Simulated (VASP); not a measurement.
# TiAu: electronic free energy of the static lattice less the lowest against volume, fitted and tested on a withheld row

System: TiAu, 2 Ti and 2 Au in the cell, space group Pmma. From the study “TiAu with r2SCAN: from relaxation to properties”.

Method: r2SCAN; plane waves and PAW (Ti_sv, Au) (VASP 6.6.1). Settings shared by all rows: PAW datasets (Ti_sv, Au), PAW release PBE 64, 4×7×4 k-mesh, ENCUT 400 eV, ISMEAR 1, SIGMA 0.2 eV. Spin-orbit coupling is left out, and with elements this heavy it would split and shift bands near the Fermi level. The k-sampling is coarse for a metal, so the Fermi level, pressures and the shape of the cell carry errors. Modes at Γ alone can't show that the crystal is stable at other wave vectors. No search among competing phases was made, and a listed structure need not be the one stable at ambient conditions. All values are for a static lattice at zero temperature.

Each row is one run; the cell is scaled evenly and the fractional positions agree within 0.0002.

Computed values, one withheld:

```tsv
volume (Å³/atom)	electronic free energy of the static lattice less the lowest (meV/atom)
15.707	36.44
16.041	15.99
16.375	4.21
16.709	0.00
17.043	2.63
17.378	?
17.712	25.39
```

Q: Choose a law, fit it, and give the withheld electronic free energy of the static lattice less the lowest (volume = 17.378 Å³/atom).

**Law.** Energy against volume follows the Birch–Murnaghan form, which is a polynomial in the Eulerian strain: third order, a cubic in t = (V/16.709)^(−2/3) − 1. In symbols, E = c0 + c1 t + c2 t² + c3 t³, with electronic free energy of the static lattice less the lowest in meV/atom.

**Fit.** Least squares on 6 rows gives c0 = 0.0095898, c1 = 48.3579, c2 = 19057.8 and c3 = 8440.45.

```tsv
volume (Å³/atom)	t	computed	fit	computed − fit
15.707	0.042089	36.44	36.435	0.005
16.041	0.027573	15.99	16.009	-0.019
16.375	0.013552	4.21	4.186	0.024
16.709	0	0.00	0.010	-0.010
17.043	-0.013108	2.63	2.631	-0.001
17.712	-0.038118	25.39	25.389	0.001
```

The slope vanishes at t = -0.00127, so the minimum lies at V = 16.709 × (1 + t)^(−3/2) = 16.74 Å³/atom. There B = V d²E/dV² = (4/9)(1 + t)² (d²E/dt²) / V = 161 GPa.

Shape and fractional positions are held, so this modulus can lie above that of a cell free to relax.

**Prediction.** At volume = 17.378 Å³/atom, t = -0.025832, so the law predicts 11.332 meV/atom. The computed value is 11.32 meV/atom, 0.012 below the prediction. The row lies between fitted rows, so this is an interpolation. The miss is about equal to the rms residual of the fit, 0.013.

Measured cost of this study's runs, whether or not they are used above (VASP, SCF, r2SCAN, TiAu, 4 atoms, k-mesh 4×7×4, cutoff 400 eV): 7 runs, 45 to 62 s each, on 4 MPI ranks of Intel Xeon Platinum 8375C at 2.90GHz (Ice Lake), shared host.

[Lines on the potential files, build, host, timing and source positions are cut from VASP's logs without a mark.]

[Logs are printed without paths, hosts, clocks, repeated set-up lines and the standing remarks that a program may print on its own settings, such as how far it seeks lower states.]

[Hosts, paths, dates, database ids (printed as entryN), source tags and the programs' standing remarks are cut or masked in the printed files.]

[A measured line is paired with the nearest computed mode of its activity, which favours agreement.]

[In band tables of VASP the shares of atoms and orbitals are scaled to a sum of 1 inside the atoms' spheres.]
